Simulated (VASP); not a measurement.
A run of VASP 6.6.1 is set up as follows.

File INCAR:

```
SYSTEM = Rb3Tl
PREC = Accurate
ENCUT = 520
EDIFF = 1E-7
ISMEAR = 1
SIGMA = 0.05
LREAL = .FALSE.
LASPH = .TRUE.
NELM = 80
ALGO = Normal
ISIF = 2
LWAVE = .FALSE.
LCHARG = .FALSE.
GGA = PS
NBANDS = 28
```

KPOINTS

```
Automatic mesh
0
G
  4 4 4
  0 0 0
```

Contents of POSCAR:

```
Rb3Tl
1.0
    0.0000000000      4.7600817844      4.7600817844
    4.7600817844      0.0000000000      4.7600817844
    4.7600817844      4.7600817844      0.0000000000
Rb Tl
3 1
Direct
    0.2500000000      0.2500000000      0.2500000000
    0.7500000000      0.7500000000      0.7500000000
    0.5000000000      0.5000000000      0.5000000000
    0.0000000000      0.0000000000      0.0000000000
```

Potentials or basis: VASP PAW PBE potentials, release 64 (Rb_sv, Tl_d).

Run with:

```sh
$ cat potpaw_PBE.64/Rb_sv/POTCAR potpaw_PBE.64/Tl_d/POTCAR > POTCAR
$ mpirun -np 1 vasp_std > vasp.out
```

Predict the pressure.

0.0 GPa.

What does it give for the band gap on the k mesh?

Zero (bands 20 and 21 overlap by 0.45 eV).

Caveat: the PAW data sets were made with another functional, which shifts forces and pressure a little; spin-orbit coupling is left out, which moves the levels of the heavy elements.

Run time: the PBEsol single point behind this (4 atoms in its input) took 85 s (wall time) on one MPI rank of Intel Xeon 8259CL. The host was shared with other jobs.
